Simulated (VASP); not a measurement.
A run of VASP 6.6.1:

INCAR

```
  PREC = Accurate
  ENCUT = 600
  EDIFF = 1E-6
  ISMEAR = 0
  SIGMA = 0.1
  LREAL = F
  LASPH = T
  NELM = 80
  ALGO = Fast
  ISIF = 3
  LWAVE = F
  LCHARG = F
  GGA = PE
  IBRION = 2
  NSW = 100
  EDIFFG = -0.01
```

File KPOINTS:

```
regular mesh
0
Gamma
  16 16 16
```

POSCAR

```
LuSb
1.0
    0.0000000000      3.0393309600      3.0393309600
    3.0393309600      0.0000000000      3.0393309600
    3.0393309600      3.0393309600      0.0000000000
Lu Sb
1 1
Direct
    0.0000000000      0.0000000000      0.0000000000
    0.5000000000      0.5000000000      0.5000000000
```

Potentials or basis: VASP PAW PBE potentials, release 64 (Lu, Sb).

The run is started by

```sh
$ cat potpaw_PBE.64/Lu/POTCAR potpaw_PBE.64/Sb/POTCAR > POTCAR
$ mpirun -np 1 vasp_std > vasp.out
```

Hardware: 1 thread of Intel(R) Xeon(R) Platinum 8559C (Emerald Rapids), on a shared host.

How long does it take, and how much memory?

Run time: 17 min on 1 thread of Intel(R) Xeon(R) Platinum 8559C (Emerald Rapids), on a shared host, peak memory 0.42 GiB. Counts: scf iterations 84, k points 145, ion steps 3.
